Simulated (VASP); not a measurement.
# LiSi16C16 (a cell with a defect) in VASP: notebook, part 2 of 2

VASP 6.6.1. The steps go on from the part before.

### Step 4. Single point, PBE

INCAR reads:

```
SYSTEM = LiSi16C16
PREC = Accurate
ENCUT = 520
EDIFF = 1E-6
ISMEAR = 0
SIGMA = 0.02
LREAL = Auto
LASPH = .TRUE.
NELM = 100
ALGO = Normal
ISIF = 2
LWAVE = .FALSE.
LCHARG = .FALSE.
GGA = PE
NBANDS = 88
NELECT = 130.0
```

KPOINTS reads:

```
Automatic mesh
0
Gamma
  2 2 2
  0.5 0.5 0.5
```

POSCAR reads:

```
LiSi16C16
1.0
   -4.3797259407     -4.3797259407      4.3797259407
    4.3797259407     -4.3797259407     -4.3797259407
    4.3797259407      4.3797259407      4.3797259407
Si C Li
16 16 1
Direct
    0.2498654059      0.7528729068      0.2528722151
    0.0100754021      0.7520134923      0.5139441441
    0.4919271272      0.4964138235      0.2533582044
    0.2497658563      0.5033241874      0.5033655142
   -0.0008448017      0.5030512251      0.7536534351
    0.7486220701      0.7528622897      0.7535234041
    0.4919271272      0.7533588961     -0.0035868683
    0.0100754021      0.0139447081      0.2520129147
    0.7486219559      0.2535239682      0.2528615980
    0.4991816907      0.2537013765      0.5031121878
    0.2486541429      0.2529166242      0.7529159460
   -0.0008448017      0.2536541133      0.0030505333
    0.7494699542      0.4950543777     -0.0049463141
    0.7475360432      0.0123658422      0.5123651640
    0.4991816907      0.0031127518      0.7537008125
    0.2497657422      0.0033660782      0.0033234956
    0.2471682052      0.5028064609      0.2531828509
   -0.0000801420      0.4998566188      0.5039945489
    0.4985612181      0.2516062683      0.2531966646
    0.2521550469      0.2562169449      0.5052039854
    0.0003457979      0.2554470337      0.7554464697
    0.7491227863      0.5026500584      0.7508805447
    0.5005486712      0.5042873755      0.0042866837
    1.0017279755      0.7536859714      0.2536852796
    0.7499952153      0.0045902416      0.2537032031
    0.4960216757      0.0038022927      0.5038016145
    0.2521549327      0.0052045494      0.7562162667
   -0.0000802562      0.0039952272     -0.0001439588
    0.7491229005      0.2508812229      0.0026494808
    0.7499951012      0.7537037807      0.5045895633
    0.4985613323      0.7531973563      0.7516057042
    0.2471683194      0.7531835427      0.0028058833
   -0.2354548010     -0.2356295837      0.2643698523
```

Launch:

```
> cat potpaw_PBE.64/Si/POTCAR potpaw_PBE.64/C/POTCAR potpaw_PBE.64/Li_sv/POTCAR > POTCAR
> mpirun -np 1 vasp_std > vasp.out
```

Run time: 3.7 min. Hardware: 1 thread of Intel Xeon Platinum 8375C at 2.90GHz (Ice Lake), shared host; peak memory 0.42 GiB.

It converged, with:

```
Free energy   : -250.9306 eV
Largest force : 0.924 eV/Å
```

Forces on the atoms (eV/Å):
```
Si   0.029 -0.017  0.017
Si   0.062 -0.070 -0.074
Si  -0.008  0.082  0.050
Si   0.020 -0.012  0.006
Si   0.003 -0.024  0.011
Si   0.009 -0.041  0.025
Si  -0.008 -0.050 -0.082
Si   0.062  0.074  0.070
Si   0.009 -0.025  0.041
Si  -0.004 -0.008  0.028
Si   0.005 -0.022  0.022
Si   0.003 -0.011  0.024
Si  -0.012 -0.026  0.026
Si   0.003 -0.094  0.094
Si  -0.004 -0.028  0.008
Si   0.020 -0.006  0.012
C   -0.005 -0.006  0.027
C    0.037 -0.060 -0.038
C   -0.019  0.006  0.042
C    0.010 -0.003  0.032
C    0.017 -0.056  0.056
C   -0.002 -0.016  0.028
C    0.013 -0.023  0.023
C   -0.024 -0.033  0.033
C    0.014 -0.025 -0.012
C   -0.028 -0.060  0.060
C    0.010 -0.032  0.003
C    0.037  0.038  0.060
C   -0.002 -0.028  0.016
C    0.014  0.012  0.025
C   -0.019 -0.042 -0.006
C   -0.005 -0.027  0.006
Li  -0.236  0.632 -0.632
```

Levels at points of the mesh, in eV from the Fermi level:
```
           k point  band 61  band 62  band 63  band 64  band 65  band 66  band 67  band 68  band 69  band 70
(0.25, 0.25, 0.25)    -0.11    -0.11    -0.10    -0.09    -0.09     4.05     4.05     4.05     4.14     4.15
```

Caveat: the cell carries a net charge on a neutralising background, which shifts energy and pressure; the cell is charged against a uniform background, so pressure and absolute levels hang on convention.

### Step 5. Single point, PBE

INCAR reads:

```
SYSTEM = LiSi16C16
ALGO     = Normal         ! electronic algorithm
EDIFF    = 1E-7           ! SCF threshold, eV
ENCUT    = 520            ! plane-wave cutoff, eV
GGA      = PE             ! functional
ISIF     = 2              ! what is computed and relaxed
ISMEAR   = 0              ! smearing method
LASPH    = .TRUE.         ! aspherical terms in the spheres
LCHARG   = .FALSE.        ! write CHGCAR
LREAL    = Auto         
LWAVE    = .FALSE.        ! write WAVECAR
NBANDS   = 88             ! bands
NELECT   = 130.0        
NELM     = 100            ! most SCF steps
PREC     = Accurate       ! precision mode
SIGMA    = 0.02           ! smearing width, eV
```

KPOINTS is that of step 4.

POSCAR reads:

```
LiSi16C16
1.0
   -4.3797259407     -4.3797259407      4.3797259407
    4.3797259407     -4.3797259407     -4.3797259407
    4.3797259407      4.3797259407      4.3797259407
Si C Li
16 16 1
Direct
    0.2304306282      0.7499979552      0.2500000034
   -0.0015376533      0.7500006951      0.5015450806
    0.4999940703      0.4804274351      0.2499997751
    0.2484539021      0.4984551612      0.4969183071
    0.0015373108      0.5030819348      0.7515374351
    0.7515466823      0.7500010376      0.7484626994
    0.4999953261      0.7499989827     -0.0195778232
   -0.0015385666      0.0015438181      0.2499998892
    0.7515449698      0.2484622359      0.2500000034
    0.5000001209      0.2484637200      0.5015447381
    0.2530838721      0.2515382275      0.7515373210
    0.0015354842      0.2515367434      0.0030816997
    0.7469173972      0.4984558462     -0.0015449597
    0.7695733810      0.0195771382      0.5195779441
    0.4999998926      0.0015445030      0.7484625852
    0.2484555004     -0.0030807864     -0.0015446172
    0.2522574506      0.5022588239      0.2500000034
   -0.0000005708      0.4999997784      0.5000014909
    0.4999997784      0.2408371013      0.2500000034
    0.2499995467      0.2499992042      0.4999989793
    0.0091681536      0.2591667870      0.7591677071
    0.7500013801      0.5000004634      0.7499997818
    0.5000003493      0.5022600797      0.0022579038
    0.9908359698      0.7499992110      0.2500001175
    0.7477403939     -0.0022595021      0.2499998892
    0.5000004634     -0.0022585888      0.4977411896
    0.2500014875      0.0000005708      0.7500002385
    0.0000005708      0.0000002283      0.0000010275
    0.7499980694      0.2499984051     -0.0000012558
    0.7477425630      0.7500021792      0.4977422171
    0.5000005776      0.7499992110      0.7408325416
    0.2522595055      0.7500003526      0.0022589313
   -0.4999841382     -0.2499876738      0.2500003459
```

Launch:

```
> cat potpaw_PBE.64/Si/POTCAR potpaw_PBE.64/C/POTCAR potpaw_PBE.64/Li_sv/POTCAR > POTCAR
> mpirun -np 1 vasp_std > vasp.out
```

Wall time 4.7 min (1 thread of Intel Xeon Platinum 8375C at 2.90GHz (Ice Lake), shared host); peak memory 0.42 GiB.

Results (log left out):

```yaml
Free_energy: -249.6367 eV
Largest_force: 0.022 eV/Å
```

Forces in eV/Å, atoms in the order of the input:
```
Si   0.013  0.012 -0.013
Si  -0.006 -0.006 -0.002
Si  -0.013  0.012  0.013
Si   0.006 -0.002  0.006
Si  -0.006  0.006  0.002
Si   0.006  0.006 -0.002
Si  -0.012 -0.013 -0.012
Si  -0.006  0.002  0.006
Si   0.006  0.002 -0.006
Si  -0.002 -0.006 -0.006
Si   0.002  0.006 -0.006
Si  -0.006 -0.002 -0.006
Si   0.002 -0.006  0.006
Si   0.012 -0.013  0.012
Si  -0.002  0.006  0.006
Si   0.006 -0.006  0.002
C    0.000  0.017  0.000
C    0.000  0.000  0.000
C    0.005 -0.005 -0.005
C    0.000  0.000  0.000
C   -0.005  0.005 -0.005
C    0.000  0.000  0.000
C   -0.017  0.000  0.000
C   -0.005 -0.005  0.005
C    0.000 -0.017  0.000
C    0.017  0.000  0.000
C    0.000  0.000  0.000
C    0.000  0.000  0.000
C    0.000  0.000  0.000
C    0.000  0.000  0.017
C    0.005  0.005  0.005
C    0.000  0.000 -0.017
Li   0.000  0.000  0.000
```

Levels at points of the mesh, in eV from the Fermi level:
| k point | band 61 | band 62 | band 63 | band 64 | band 65 | band 66 | band 67 | band 68 | band 69 | band 70 |
| --- | --- | --- | --- | --- | --- | --- | --- | --- | --- | --- |
| (0.25, 0.25, 0.25) | -0.15 | -0.15 | -0.15 | -0.12 | -0.12 | 3.89 | 3.89 | 3.89 | 3.98 | 3.98 |

Caveat: the cell carries a net charge on a neutralising background, which shifts energy and pressure; the cell is charged against a uniform background, so pressure and absolute levels hang on convention.
